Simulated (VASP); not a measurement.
# SrMg (Fm-3m) in VASP: further runs, part 2 of 2

VASP 6.6.1. The steps go on from the part before.

## (3) Relaxation of cell and atoms, r2SCAN

This run uses another cell than the first one, of 42.86 Å³/atom.

Input file POSCAR:

```
SrMg
1.0
    0.0000000000      3.4995140000      3.4995140000
    3.4995140000      0.0000000000      3.4995140000
    3.4995140000      3.4995140000      0.0000000000
Sr Mg
1 1
Direct
    0.5000000000      0.5000000000      0.5000000000
    0.0000000000      0.0000000000      0.0000000000
```

Input file INCAR.step1:

```
SYSTEM = SrMg
PREC = Accurate
ENCUT = 660
ISMEAR = -1
SIGMA = 0.1
LREAL = .FALSE.
LASPH = .TRUE.
NELM = 120
GGA = PE
ALGO = Normal
EDIFF = 1E-5
LWAVE = .TRUE.
LCHARG = .FALSE.
GGA_COMPAT = .FALSE.
IBRION = 2
ISIF = 3
EDIFFG = -0.005
NELMIN = 4
NSW = 100
```

Input file INCAR.step2:

```
SYSTEM = SrMg
PREC = Accurate
ENCUT = 660
EDIFF = 1E-7
ISMEAR = -1
SIGMA = 0.1
LREAL = .FALSE.
LASPH = .TRUE.
NELM = 120
ALGO = Normal
ISIF = 3
LWAVE = .FALSE.
LCHARG = .FALSE.
METAGGA = R2SCAN
LMIXTAU = .TRUE.
IBRION = 2
NSW = 80
EDIFFG = -0.03
ISTART = 1
GGA_COMPAT = .FALSE.
NELMIN = 4
```

Input file KPOINTS:

```
regular mesh
0
G
  4 4 4
  0 0 0
```

Potentials or basis: VASP PAW PBE potentials, release 64 (Sr_sv, Mg).

Run with:

```bash
$ cat potpaw_PBE.64/Sr_sv/POTCAR potpaw_PBE.64/Mg/POTCAR > POTCAR
$ cp INCAR.step1 INCAR
$ mpirun -np 1 vasp_std > vasp.out
$ cp INCAR.step2 INCAR
$ mpirun -np 1 vasp_std > vasp.out
```

OUTCAR:

```text
SYSTEM = SrMg
   PREC = Accurate
   ENCUT = 660
   EDIFF = 1E-7
   ISMEAR = -1
   LREAL = .FALSE.
   LASPH = .TRUE.
   NELM = 120
   ISIF = 3
   METAGGA = R2SCAN
   IBRION = 2
   NSW = 80
   EDIFFG = -0.03
   ISTART = 1
   NELMIN = 4

 ion  position               nearest neighbor table
   1  0.500  0.500  0.500-   2 3.50   2 3.50   2 3.50   2 3.50   2 3.50   2 3.50
   2  0.000  0.000  0.000-   1 3.50   1 3.50   1 3.50   1 3.50   1 3.50   1 3.50

  LATTYP: Found a face centered cubic cell.
 ALAT       =     6.9990280000

  Lattice vectors:

 A1 = (   0.0000000000,   3.4995140000,   3.4995140000)
 A2 = (   3.4995140000,   0.0000000000,   3.4995140000)
 A3 = (   3.4995140000,   3.4995140000,   0.0000000000)

Analysis of symmetry for initial positions (statically):
=====================================================================
 Subroutine PRICEL returns:
 Original cell was already a primitive cell.

 Routine SETGRP: Setting up the symmetry group for a
 face centered cubic supercell.

 Subroutine GETGRP returns: Found 48 space group operations
 (whereof 48 operations were pure point group operations)
 out of a pool of 48 trial point group operations.

The static configuration has the point symmetry O_h .

Analysis of symmetry for dynamics (positions and initial velocities):
=====================================================================
 Subroutine PRICEL returns:
 Original cell was already a primitive cell.

 Routine SETGRP: Setting up the symmetry group for a
 face centered cubic supercell.

 Subroutine GETGRP returns: Found 48 space group operations
 (whereof 48 operations were pure point group operations)
 out of a pool of 48 trial point group operations.

The dynamic configuration has the point symmetry O_h .

 Subroutine INISYM returns: Found 48 space group operations
 (whereof 48 operations are pure point group operations),
 and found     1 'primitive' translations

----------------------------------------------------------------------------------------

                                     Primitive cell

  volume of cell :      85.7143

  direct lattice vectors                    reciprocal lattice vectors
     0.000000000  3.499514000  3.499514000    -0.142876982  0.142876982  0.142876982
     3.499514000  0.000000000  3.499514000     0.142876982 -0.142876982  0.142876982
     3.499514000  3.499514000  0.000000000     0.142876982  0.142876982 -0.142876982

  length of vectors
     4.949060161  4.949060161  4.949060161     0.247470193  0.247470193  0.247470193

  position of ions in fractional coordinates (direct lattice)
     0.500000000  0.500000000  0.500000000
     0.000000000  0.000000000  0.000000000

  ion indices of the primitive-cell ions
   primitive index   ion index
                 1           1
                 2           2

[... 90 lines left out ...]
 NGX is ok and might be reduce to    42
   NGX = 21   NGY = 21   NGZ = 21

--------------------------------------- Ionic step        1  -------------------------------------------

 number of electron      12.0000000 magnetization

 Free energy of the ion-electron system (eV)
  ---------------------------------------------------
  ext. energy  EPLUGINS =         0.00000000
  ---------------------------------------------------
  free energy    TOTEN  =       -18.71690300 eV

  energy without entropy =      -18.64360927  energy(sigma->0) =      -18.68025613

------------------------ aborting loop because EDIFF is reached ----------------------------------------

  FORCE on cell =-STRESS in cart. coord.  units (eV):
  Direction    XX          YY          ZZ          XY          YZ          ZX
  --------------------------------------------------------------------------------------
  -------------------------------------------------------------------------------------
  Total        0.1425539      0.1425539      0.1425539     -0.0000000      0.0000000     -0.0000000
  in kB        2.6646273      2.6646273      2.6646273     -0.0000000      0.0000000     -0.0000000
  external PRESSURE =       2.6646273 kB  Pullay stress =       0.0000000 kB

 VOLUME and BASIS-vectors are now :
 -----------------------------------------------------------------------------
  energy-cutoff  :      660.00
  volume of cell :       85.71
      direct lattice vectors                 reciprocal lattice vectors
     0.000000000  3.499514000  3.499514000    -0.142876982  0.142876982  0.142876982
     3.499514000  0.000000000  3.499514000     0.142876982 -0.142876982  0.142876982
     3.499514000  3.499514000  0.000000000     0.142876982  0.142876982 -0.142876982

 POSITION                                       TOTAL-FORCE (eV/Angst)
 -----------------------------------------------------------------------------------
      3.49951      3.49951      3.49951        -0.000000     -0.000000      0.000000
      0.00000      0.00000      0.00000         0.000000      0.000000     -0.000000
 -----------------------------------------------------------------------------------
    total drift:                               -0.000000     -0.000000     -0.000000

  FREE ENERGIE OF THE ION-ELECTRON SYSTEM (eV)
  ---------------------------------------------------
  free  energy   TOTEN  =       -18.7169029973 eV

  energy  without entropy=      -18.6436092674  energy(sigma->0) =      -18.68025613

--------------------------------------- Ionic step        2  -------------------------------------------

 number of electron      12.0000000 magnetization

 Free energy of the ion-electron system (eV)
  ---------------------------------------------------
  ext. energy  EPLUGINS =         0.00000000
  ---------------------------------------------------
  free energy    TOTEN  =       -18.71790391 eV

  energy without entropy =      -18.64435621  energy(sigma->0) =      -18.68113006

 E-fermi :   1.2831     XC(G=0):  -7.8266

 val. band max:        0.8966132905   @ k =  -0.2500   0.2500   0.0000
 cond. band min:       1.3184203305   @ k =  -0.2500   0.2500   0.0000
 fundamental gap:      0.4218070399
 Fermi energy:         1.2831229237

 k-point     1 :       0.0000    0.0000    0.0000
  band No.  band energies     occupation
      1     -36.5446      2.00000
      2     -17.8916      2.00000
      3     -17.8916      2.00000
      4     -17.8916      2.00000
      5      -3.4439      2.00000
      6       3.4662      0.00000
      7       3.4662      0.00000
      8       3.4662      0.00000
      9       4.2034      0.00000
     10       4.2034      0.00000
[... 79 lines left out ...]
 k-point     8 :      -0.2500    0.5000    0.2500
  band No.  band energies     occupation
      1     -36.5422      2.00000
      2     -17.9218      2.00000
      3     -17.9218      2.00000
      4     -17.9096      2.00000
      5      -0.8531      2.00000
      6       0.8680      1.96899
      7       0.8680      1.96899
      8       1.5580      0.12029
      9       4.7972      0.00000
     10       4.9766      0.00000

------------------------ aborting loop because EDIFF is reached ----------------------------------------

  FORCE on cell =-STRESS in cart. coord.  units (eV):
  Direction    XX          YY          ZZ          XY          YZ          ZX
  --------------------------------------------------------------------------------------
  -------------------------------------------------------------------------------------
  Total        0.0534826      0.0534826      0.0534826     -0.0000000     -0.0000000     -0.0000000
  in kB        0.9894582      0.9894582      0.9894582     -0.0000000     -0.0000000     -0.0000000
  external PRESSURE =       0.9894582 kB  Pullay stress =       0.0000000 kB

 VOLUME and BASIS-vectors are now :
 -----------------------------------------------------------------------------
  energy-cutoff  :      660.00
  volume of cell :       86.60
      direct lattice vectors                 reciprocal lattice vectors
     0.000000000  3.511547391  3.511547391    -0.142387371  0.142387371  0.142387371
     3.511547391  0.000000000  3.511547391     0.142387371 -0.142387371  0.142387371
     3.511547391  3.511547391 -0.000000000     0.142387371  0.142387371 -0.142387371

 POSITION                                       TOTAL-FORCE (eV/Angst)
 -----------------------------------------------------------------------------------
      3.51155      3.51155      3.51155         0.000000      0.000000      0.000000
      3.51155      3.51155      7.02309        -0.000000     -0.000000     -0.000000
 -----------------------------------------------------------------------------------
    total drift:                               -0.000000     -0.000000     -0.000000

  FREE ENERGIE OF THE ION-ELECTRON SYSTEM (eV)
  ---------------------------------------------------
  free  energy   TOTEN  =       -18.7179039071 eV

  energy  without entropy=      -18.6443562089  energy(sigma->0) =      -18.68113006

 reached required accuracy - stopping structural energy minimisation
```

Run time: 3.9 min. Hardware: 1 thread of Intel Xeon 8259CL, shared host; peak memory 0.28 GiB.

Results:

* Free energy: -18.7179 eV
* Relaxed volume: 43.30 Å³/atom
* Relaxed cell: a = 4.966 Å, b = 4.966 Å, c = 4.966 Å, α = 60.00°, β = 60.00°, γ = 60.00°
* Space group after relaxing (to 0.1 Å): Fm-3m (No. 225)
* Energy gained by relaxing: 0.5 meV/atom
* Ionic steps: 2
* Pressure after relaxing: 0.1 GPa
* Band gap on the k mesh: zero (bands 6 and 7 overlap by 2.60 eV)

The path:
| step | energy change (eV) | largest force (eV/Å) | pressure (GPa) | volume (Å³) |
| --- | --- | --- | --- | --- |
| 1 | 0.0000 | 0.0000 | 0.27 | 85.71 |
| 2 | -0.0010 | 0.0000 | 0.10 | 86.60 |

Final structure:
```
Sr Mg
1.0
     0.00000    3.51155    3.51155
     3.51155    0.00000    3.51155
     3.51155    3.51155    0.00000
Sr Mg
1 1
Direct
  0.50000 0.50000 0.50000
  0.00000 0.00000 0.00000
```

Caveat: the k points lie up to 0.39 Å⁻¹ apart in the final cell, too coarse for converged energies and pressures of a metal; the PAW data sets were made with another functional, which shifts forces and pressure a little.
